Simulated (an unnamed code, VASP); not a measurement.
**Cross-check of Cs2V4O9 (P4_2/m) between VASP and the unnamed code**

Wanted: the spread between two codes on one cell, functional and k mesh. The structure shown is the start of the unnamed-code relaxation below; VASP solves that cell, so the two are compared at the walk's first step.

Program: the unnamed code. Level of theory: plane waves, with VASP 6.6.1 beside it; PBE. Results are calculated unless marked as measured.

In doubt: warnings of the run leave room for a lower electronic state, so energies may not be the lowest and differences between runs may mislead.

## Step 1: The starting structure

Symmetry: P4_2/m, No. 84, tetragonal system. The conventional cell has a = 5.732 Å, b = 5.732 Å, c = 15.272 Å, α = 90.00°, β = 90.00°, γ = 90.00°. Nearest to Cs lie 10 O at 3.19 to 3.41 Å. V has 5 O at 1.64 to 1.99 Å nearest. Nearest to O lie 1 V at 1.64 Å and 4 Cs at 3.19 to 3.33 Å. Nearest to O lie 3 V at 1.93 to 1.97 Å and 1 Cs at 3.41 Å. O has 4 V at 1.99 Å nearest. Farther neighbours and most contacts between anions are not listed.

## Step 2: unnamed code: relaxation, PBE

The unnamed code runs on its default PAW (the set named soft_2) files.

The two programs are compared at the cell with which this relaxation starts, whose forces are those of its first step.

Input file input.yaml:

```yaml
crystal:
  lattice:
    - [5.7315591, 0.0, 0.0]
    - [0.0, 5.7315591, 0.0]
    - [0.0, 0.0, 15.2721545]
  atoms:
    - { symbol: Cs, position: [0.73022535, 0.74760506, 0.5] }
    - { symbol: Cs, position: [0.74760506, 0.26977465, 0.0] }
    - { symbol: Cs, position: [0.26977465, 0.25239494, 0.5] }
    - { symbol: Cs, position: [0.25239494, 0.73022535, 0.0] }
    - { symbol: V, position: [0.28756706, 0.14706411, 0.79791976], spin: 1.0 }
    - { symbol: V, position: [0.14706411, 0.71243294, 0.70208024], spin: 1.0 }
    - { symbol: V, position: [0.71243294, 0.85293589, 0.79791976], spin: 1.0 }
    - { symbol: V, position: [0.28756706, 0.14706411, 0.20208024], spin: 1.0 }
    - { symbol: V, position: [0.14706411, 0.71243294, 0.29791976], spin: 1.0 }
    - { symbol: V, position: [0.85293589, 0.28756706, 0.29791976], spin: 1.0 }
    - { symbol: V, position: [0.85293589, 0.28756706, 0.70208024], spin: 1.0 }
    - { symbol: V, position: [0.71243294, 0.85293589, 0.20208024], spin: 1.0 }
    - { symbol: O, position: [0.7666895, 0.77742221, 0.89979276] }
    - { symbol: O, position: [0.77742221, 0.2333105, 0.60020724] }
    - { symbol: O, position: [0.22257779, 0.7666895, 0.60020724] }
    - { symbol: O, position: [0.18117806, 0.37990967, 0.28415123] }
    - { symbol: O, position: [0.62009033, 0.18117806, 0.21584877] }
    - { symbol: O, position: [0.77742221, 0.2333105, 0.39979276] }
    - { symbol: O, position: [0.81882194, 0.62009033, 0.71584877] }
    - { symbol: O, position: [0.2333105, 0.22257779, 0.89979276] }
    - { symbol: O, position: [0.37990967, 0.81882194, 0.21584877] }
    - { symbol: O, position: [0.2333105, 0.22257779, 0.10020724] }
    - { symbol: O, position: [0.37990967, 0.81882194, 0.78415123] }
    - { symbol: O, position: [0.18117806, 0.37990967, 0.71584877] }
    - { symbol: O, position: [0.0, 0.0, 0.75] }
    - { symbol: O, position: [0.62009033, 0.18117806, 0.78415123] }
    - { symbol: O, position: [0.7666895, 0.77742221, 0.10020724] }
    - { symbol: O, position: [0.81882194, 0.62009033, 0.28415123] }
    - { symbol: O, position: [0.22257779, 0.7666895, 0.39979276] }
    - { symbol: O, position: [0.0, 0.0, 0.25] }
magnetization:
  spin_polarized: true
basis:
  ecutwfc: 420
  xc_grid: 2
hamiltonian:
  xc: pbe
kpoints:
  mp_grid: { grid: [7, 7, 3] }
scf:
  occupations: { method: fermi_dirac, width: 0.05 }
  max_iter: 150
output:
  forces: true
  stress: true
relax:
  f_tol: 0.01
  max_steps: 60
  cell: {}
checkpoint:
  write: "../pbe.run"
  compress: false
  write_wavefunctions: false
  write_every: 100000
```

Run with:

```
$ dft run input.yaml --threads 4 --pin off --max-ram 5652MiB --backend cpu --events-out ev --progress --plain --runs-dir out
```

Numbers of over 12 decimals in the logs are rounded to 6 here.

Log:

```text
Engine: dft, x86_64-unknown-linux-gnu
Pseudopotentials: kind: paw
Pseudopotential: Cs, paw, valence charge 9, recommended cutoff 420 eV (normal), Cs.paw
Pseudopotential: V, paw, valence charge 13, recommended cutoff 420 eV (normal), V.paw
Pseudopotential: O, paw, valence charge 6, recommended cutoff 420 eV (normal), O.paw
Functional definition: PBE
  parameter kappa = 0.804
  parameter beta = 0.066725
  exchange = pbe_x(kappa = kappa, mu = beta*pi^2/3)
  correlation = pbe_c(beta = beta)
Crystal: 30 atoms, lattice volume = 501.702 Å³
Basis set: ecut = 420 eV, 9847 PW (Γ), exchange–correlation on 80×80×216 points (8 copies of the dense FFT grid, shifted against one another)
Bands: 158, of which v1, the nominal top of the filled ones, is band 124 counted from 1 (123 counted from 0)
Symmetry: 8 space group operations
Space group: P42/m (ITA 84), of the structure as read, at distance tolerance 7.9e-5 Å
Magnetic group: BNS 84.51 (UNI 711), of the structure as read, at distance tolerance 7.9e-5 Å
k-points: 26 of 147
Non-local potential: Cs, projectors of the file, l = 0: 3, l = 1: 2, l = 2: 2, l = 3: 2
Non-local potential: V, projectors of the file, l = 0: 3, l = 1: 2, l = 2: 3, l = 3: 1
Non-local potential: O, projectors of the file, l = 0: 2, l = 1: 2, l = 2: 1
PAW form: soft (Blöchl's): semilocal exchange-correlation on the pseudo side does not see the compensation charge
PAW one-centre angular grid: Cs, 194 points (default); XC on 64 Gauss nodes
PAW one-centre angular grid: V, 590 points (default); XC on 64 Gauss nodes
PAW one-centre angular grid: O, 110 points (default); XC on 64 Gauss nodes
Initial density: superposition of atomic densities (chi_scale 0.1, normalization cell, long waves kept (reshape's long-wave potential 0.23 eV rms))
Starting moments: Σ|m| = 8 μB on 8 of 30 sites
Initial wavefunctions: pseudopotential atomic-orbital guess
Functional: x = pbe(κ = 0.804, μ = 0.219515), c = pbe(β = 0.066725)
SCF iter   1: F=—  HF=-56224.448407 eV  |F-HF|=—  |Δ(HF+E_count)|=         —  Δρ=3.38e-2 (↑3.38e-2 ↓2.42e-2)  dr2=1.65e1  dr2_m=1.33e0  M=7.972 μB ∫|m|=8.448 μB  β_m=0.30  ethr=3.10e-3  ⟨swp⟩=6.1  Hψ=29484  notcnv=0
Mixer restart at iter 1: flushing history
preconditioner: auto → Resta (q_TF=auto, 2.426 Å⁻¹)  ε∞=5.1  [insulator: Δε(μ)=0.281 eV  Ē_g=10.889 eV  σ=0.050 eV  W_gap=0.89  n_scr=110 (ndim 8)  ℏωp=22.0 eV  f_vac=0.010  D(μ)=1.12/eV (n_scr^D=2)  ε∞_Penn≈5.1]
spin=Collinear: Resta preconditioning applied to the charge; magnetization (m = ρ↑ − ρ↓) channel mixes plain (no charge-response kernel on spin).
SCF iter   2: F=—  HF=-56220.654383 eV  |F-HF|=—  |Δ(HF+E_count)|=    3.79e0  Δρ=2.64e-2 (↑2.64e-2 ↓1.71e-2)  dr2=7.63e0  dr2_m=8.03e-1  M=7.994 μB ∫|m|=8.662 μB  β_m=0.56  ethr=3.10e-3  ⟨swp⟩=2.0  Hψ=10472  notcnv=0  defer=542
SCF iter   3: F=—  HF=-56222.117799 eV  |F-HF|=—  |Δ(HF+E_count)|=    1.46e0  Δρ=8.83e-3 (↑8.83e-3 ↓8.57e-3)  dr2=2.21e0  dr2_m=4.71e-2  M=8.000 μB ∫|m|=8.894 μB  β_m=0.57  ethr=3.08e-3  ⟨swp⟩=2.5  Hψ=13566  notcnv=0  defer=543
SCF iter   4: F=—  HF=-56221.988882 eV  |F-HF|=—  |Δ(HF+E_count)|=   1.29e-1  Δρ=4.24e-3 (↑4.24e-3 ↓3.33e-3)  dr2=3.60e-1  dr2_m=4.71e-3  M=8.000 μB ∫|m|=9.108 μB  β_m=0.69  ethr=8.90e-4  ⟨swp⟩=2.5  Hψ=14124  notcnv=0  defer=587
SCF iter   5: F=—  HF=-56221.999150 eV  |F-HF|=—  |Δ(HF+E_count)|=   1.03e-2  Δρ=2.68e-3 (↑2.68e-3 ↓2.64e-3)  dr2=1.65e-1  dr2_m=6.61e-4  M=8.000 μB ∫|m|=9.105 μB  β_m=0.66  ethr=1.45e-4  ⟨swp⟩=2.0  Hψ=13910  notcnv=0  defer=587
SCF iter   6: F=—  HF=-56222.000983 eV  |F-HF|=—  |Δ(HF+E_count)|=         —  Δρ=1.02e-3 (↑1.02e-3 ↓9.90e-4)  dr2=3.11e-2  dr2_m=6.01e-5  M=8.000 μB ∫|m|=9.134 μB  β_m=0.66  ethr=6.66e-5  ⟨swp⟩=2.0  Hψ=13062  notcnv=0  defer=587
SCF iter   7: F=—  HF=-56222.009804 eV  |F-HF|=—  |Δ(HF+E_count)|=   8.82e-3  Δρ=3.91e-4 (↑3.91e-4 ↓3.82e-4)  dr2=4.37e-3  dr2_m=4.91e-5  M=8.000 μB ∫|m|=9.148 μB  β_m=0.83  ethr=1.25e-5  ⟨swp⟩=1.6  Hψ=11860  notcnv=0  defer=587
SCF iter   8: F=—  HF=-56222.014783 eV  |F-HF|=—  |Δ(HF+E_count)|=   4.98e-3  Δρ=3.50e-4 (↑3.50e-4 ↓3.24e-4)  dr2=1.96e-3  dr2_m=3.60e-6  M=8.000 μB ∫|m|=9.154 μB  β_m=0.66  ethr=1.76e-6  ⟨swp⟩=2.0  Hψ=12796  notcnv=0  defer=610
SCF iter   9: F=—  HF=-56222.014603 eV  |F-HF|=—  |Δ(HF+E_count)|=   1.80e-4  Δρ=9.08e-5 (↑9.08e-5 ↓7.23e-5)  dr2=1.12e-4  dr2_m=2.74e-6  M=8.000 μB ∫|m|=9.155 μB  β_m=0.83  ethr=7.90e-7  ⟨swp⟩=2.1  Hψ=12540  notcnv=0  defer=611
SCF iter  10: F=—  HF=-56222.014769 eV  |F-HF|=—  |Δ(HF+E_count)|=   1.66e-4  Δρ=1.67e-5 (↑1.65e-5 ↓1.67e-5)  dr2=7.57e-6  dr2_m=1.02e-7  M=8.000 μB ∫|m|=9.154 μB  β_m=0.92  ethr=4.50e-8  ⟨swp⟩=2.0  Hψ=12890  notcnv=0  defer=607
SCF iter  11: F=—  HF=-56222.015489 eV  |F-HF|=—  |Δ(HF+E_count)|=   7.19e-4  Δρ=1.17e-5 (↑1.17e-5 ↓8.40e-6)  dr2=1.65e-6  dr2_m=2.89e-8  M=8.000 μB ∫|m|=9.154 μB  β_m=0.96  ethr=3.05e-9  ⟨swp⟩=2.0  Hψ=14680  notcnv=0  defer=607
[...]
WARN: an SCF from antiferromagnetic starting moments (0.00, 0.00, 0.00, 0.00, 1.00, -1.00, -1.00, -1.00, 1.00, -1.00, 1.00, 1.00, 0.00, 0.00, 0.00, 0.00, 0.00, 0.00, 0.00, 0.00, 0.00, 0.00, 0.00, 0.00, 0.00, 0.00, 0.00, 0.00, 0.00, 0.00 Bohr magnetons, atom by atom) was not made, by what the run has read of turns of its moments that order reads lower: the deck asks for what bars it, or types moments that do (magnetiz [...]
SCF converged after 9 iterations
Magnetization: 8.0000 μB (128.0000 up, 120.0000 down)
Absolute magnetization: 9.1821 μB (∫|ρ↑−ρ↓|, with the PAW one-centre terms)
Spin contamination: 0.0581 ħ² per cell (⟨S²⟩ above its minimum at these occupations)
Per-site moments (μB) at R_I (Å): [(-0.000504216, 1.328572), (-0.000504216, 1.328572), (-0.000504216, 1.328572), (-0.000504216, 1.328572), (0.679447, 0.677233), (0.679447, 0.677233), (0.679447, 0.677233), (0.679447, 0.677233), (0.679447, 0.677233), (0.679447, 0.677233), (0.679447, 0.677233), (0.679447, 0.677233), (-0.048308, 0.677233), (-0.048308, 0.677233), (-0.048308, 0.677233), (0.00166254, 0.798481), (0.00166254, [...]
Free energy (F): -56222.096998 eV
Harris-Foulkes:  -56222.096998 eV  (|F-HF|=1.16e-10)
Internal energy: -56222.096695 eV  (E = F + TS)
E sigma→0 (E₀):  -56222.096846 eV
Entropy (-TS):   -0.000302 eV (-0.010 meV/atom)
Fermi energy:    7.740146 eV
--- Per-component energies (eV) ---
  E_band       = -2716.262581
  E_kinetic    = 6398.812818
  E_local      = -29340.749265  (includes V_loc(G=0)·N_el)
  E_nonlocal   = 604.895254
  E_hartree    = 12713.099842
  E_xc         = -3064.828064
  E_vxc        = -3516.441942  (∫ρ·V_xc dr)
  E_paw        = -32003.510805  (= ΣΔE_a)
  E_vpaw       = -2289.026707  (= ΣTr[D̂ρ^β])
  E_aug_tail   = 0.046030  (compensation charges beyond the density's cutoff)
  E_ewald      = -11529.862506
  E_smearing   = -0.000302  (= −TS)
  E_closure    = 0.000000  (closes the sum)
  Σ components = -56222.096998   (vs F -56222.096998, Δ=0.00e0)
--- Forces (eV/Å), atoms counted from 1 ---
  atom   1  Cs    -0.00098786     0.00221362     0.00000000
  atom   2  Cs     0.00221362     0.00098786     0.00000000
  atom   3  Cs     0.00098786    -0.00221362     0.00000000
  atom   4  Cs    -0.00221362    -0.00098786     0.00000000
  atom   5  V     -0.00088185    -0.00138848    -0.00258734
  atom   6  V     -0.00138848     0.00088185     0.00258734
  atom   7  V      0.00088185     0.00138848    -0.00258734
  atom   8  V     -0.00088185    -0.00138848     0.00258734
  atom   9  V     -0.00138848     0.00088185    -0.00258734
  atom  10  V      0.00138848    -0.00088185    -0.00258734
  atom  11  V      0.00138848    -0.00088185     0.00258734
  atom  12  V      0.00088185     0.00138848     0.00258734
  atom  13  O      0.00054705    -0.00076970    -0.00010751
  atom  14  O     -0.00076970    -0.00054705     0.00010751
  atom  15  O      0.00076970     0.00054705     0.00010751
  atom  16  O     -0.00153505     0.00539696    -0.00004718
  atom  17  O     -0.00539696    -0.00153505     0.00004718
  atom  18  O     -0.00076970    -0.00054705    -0.00010751
  atom  19  O      0.00153505    -0.00539696     0.00004718
  atom  20  O     -0.00054705     0.00076970    -0.00010751
  atom  21  O      0.00539696     0.00153505     0.00004718
  atom  22  O     -0.00054705     0.00076970     0.00010751
  atom  23  O      0.00539696     0.00153505    -0.00004718
  atom  24  O     -0.00153505     0.00539696     0.00004718
  atom  25  O      0.00000000     0.00000000    -0.00000000
  atom  26  O     -0.00539696    -0.00153505    -0.00004718
  atom  27  O      0.00054705    -0.00076970     0.00010751
  atom  28  O      0.00153505    -0.00539696    -0.00004718
  atom  29  O      0.00076970     0.00054705    -0.00010751
  atom  30  O      0.00000000     0.00000000     0.00000000
  max |Σ_I F_I| component: 7.81e-18 eV/Å
--- Stress (GPa, compression-positive) ---
        0.009636      -0.000000       0.000000
        0.000000       0.009636       0.000000
        0.000000       0.000000       0.015286
  P = ⅓ Tr σ = 0.0115 GPa (0.115 kbar)
--- Relaxed structure (7 steps of the walk, 7 accepted, 2 SCFs on fresh bases) ---
  F+E_penalty+E_count = -56222.09699758 eV   max|allowed force component| = 5.397e-3 eV/Å   (the final SCF, on the basis selected at the relaxed cell)
  cell:  # Å, volume = 519.2160 Å³
    - [5.785784, 0, 0.0]
    - [0, 5.785784, 0.0]
    - [0.0, 0.0, 15.510422]
  atoms:
    - { symbol: Cs, position: [0.733901, 0.749131, 0.5] }
    - { symbol: Cs, position: [0.749131, 0.266099, 0] }
    - { symbol: Cs, position: [0.266099, 0.250869, 0.5] }
    - { symbol: Cs, position: [0.250869, 0.733901, 0] }
    - { symbol: V, position: [0.288527, 0.146277, 0.796914] }
    - { symbol: V, position: [0.146277, 0.711473, 0.703086] }
    - { symbol: V, position: [0.711473, 0.853723, 0.796914] }
    - { symbol: V, position: [0.288527, 0.146277, 0.203086] }
    - { symbol: V, position: [0.146277, 0.711473, 0.296914] }
    - { symbol: V, position: [0.853723, 0.288527, 0.296914] }
    - { symbol: V, position: [0.853723, 0.288527, 0.703086] }
    - { symbol: V, position: [0.711473, 0.853723, 0.203086] }
    - { symbol: O, position: [0.762734, 0.782107, 0.897537] }
    - { symbol: O, position: [0.782107, 0.237266, 0.602463] }
    - { symbol: O, position: [0.217893, 0.762734, 0.602463] }
    - { symbol: O, position: [0.179621, 0.380881, 0.282326] }
    - { symbol: O, position: [0.619119, 0.179621, 0.217674] }
    - { symbol: O, position: [0.782107, 0.237266, 0.397537] }
    - { symbol: O, position: [0.820379, 0.619119, 0.717674] }
    - { symbol: O, position: [0.237266, 0.217893, 0.897537] }
    - { symbol: O, position: [0.380881, 0.820379, 0.217674] }
    - { symbol: O, position: [0.237266, 0.217893, 0.102463] }
    - { symbol: O, position: [0.380881, 0.820379, 0.782326] }
    - { symbol: O, position: [0.179621, 0.380881, 0.717674] }
    - { symbol: O, position: [0, 0, 0.750000] }
    - { symbol: O, position: [0.619119, 0.179621, 0.782326] }
    - { symbol: O, position: [0.762734, 0.782107, 0.102463] }
    - { symbol: O, position: [0.820379, 0.619119, 0.282326] }
    - { symbol: O, position: [0.217893, 0.762734, 0.397537] }
    - { symbol: O, position: [0, 0, 0.25] }
```

Wall time 9.1 min (4 threads of Intel Xeon Platinum 8488C (Sapphire Rapids), shared host); peak memory 3.9 GiB.

In the SCF lines HF is the Harris–Foulkes energy and dr2 the Hartree energy of the density residual, in eV; the loop may stop once dr2 is under the threshold and the program's other checks hold. Hψ counts applications of the Hamiltonian.

(Part 1 of 2 ends here.)

[Lines on the potential files, build, host, timing and source positions are cut from VASP's logs without a mark.]

[Logs are printed without paths, hosts, clocks, repeated set-up lines and the standing remarks that a program may print on its own settings, such as how far it seeks lower states.]

[Hosts, paths, dates, database ids (printed as entryN), source tags and the programs' standing remarks are cut or masked in the printed files.]

[VASP runs that did not converge can be left out without a line of their own.]
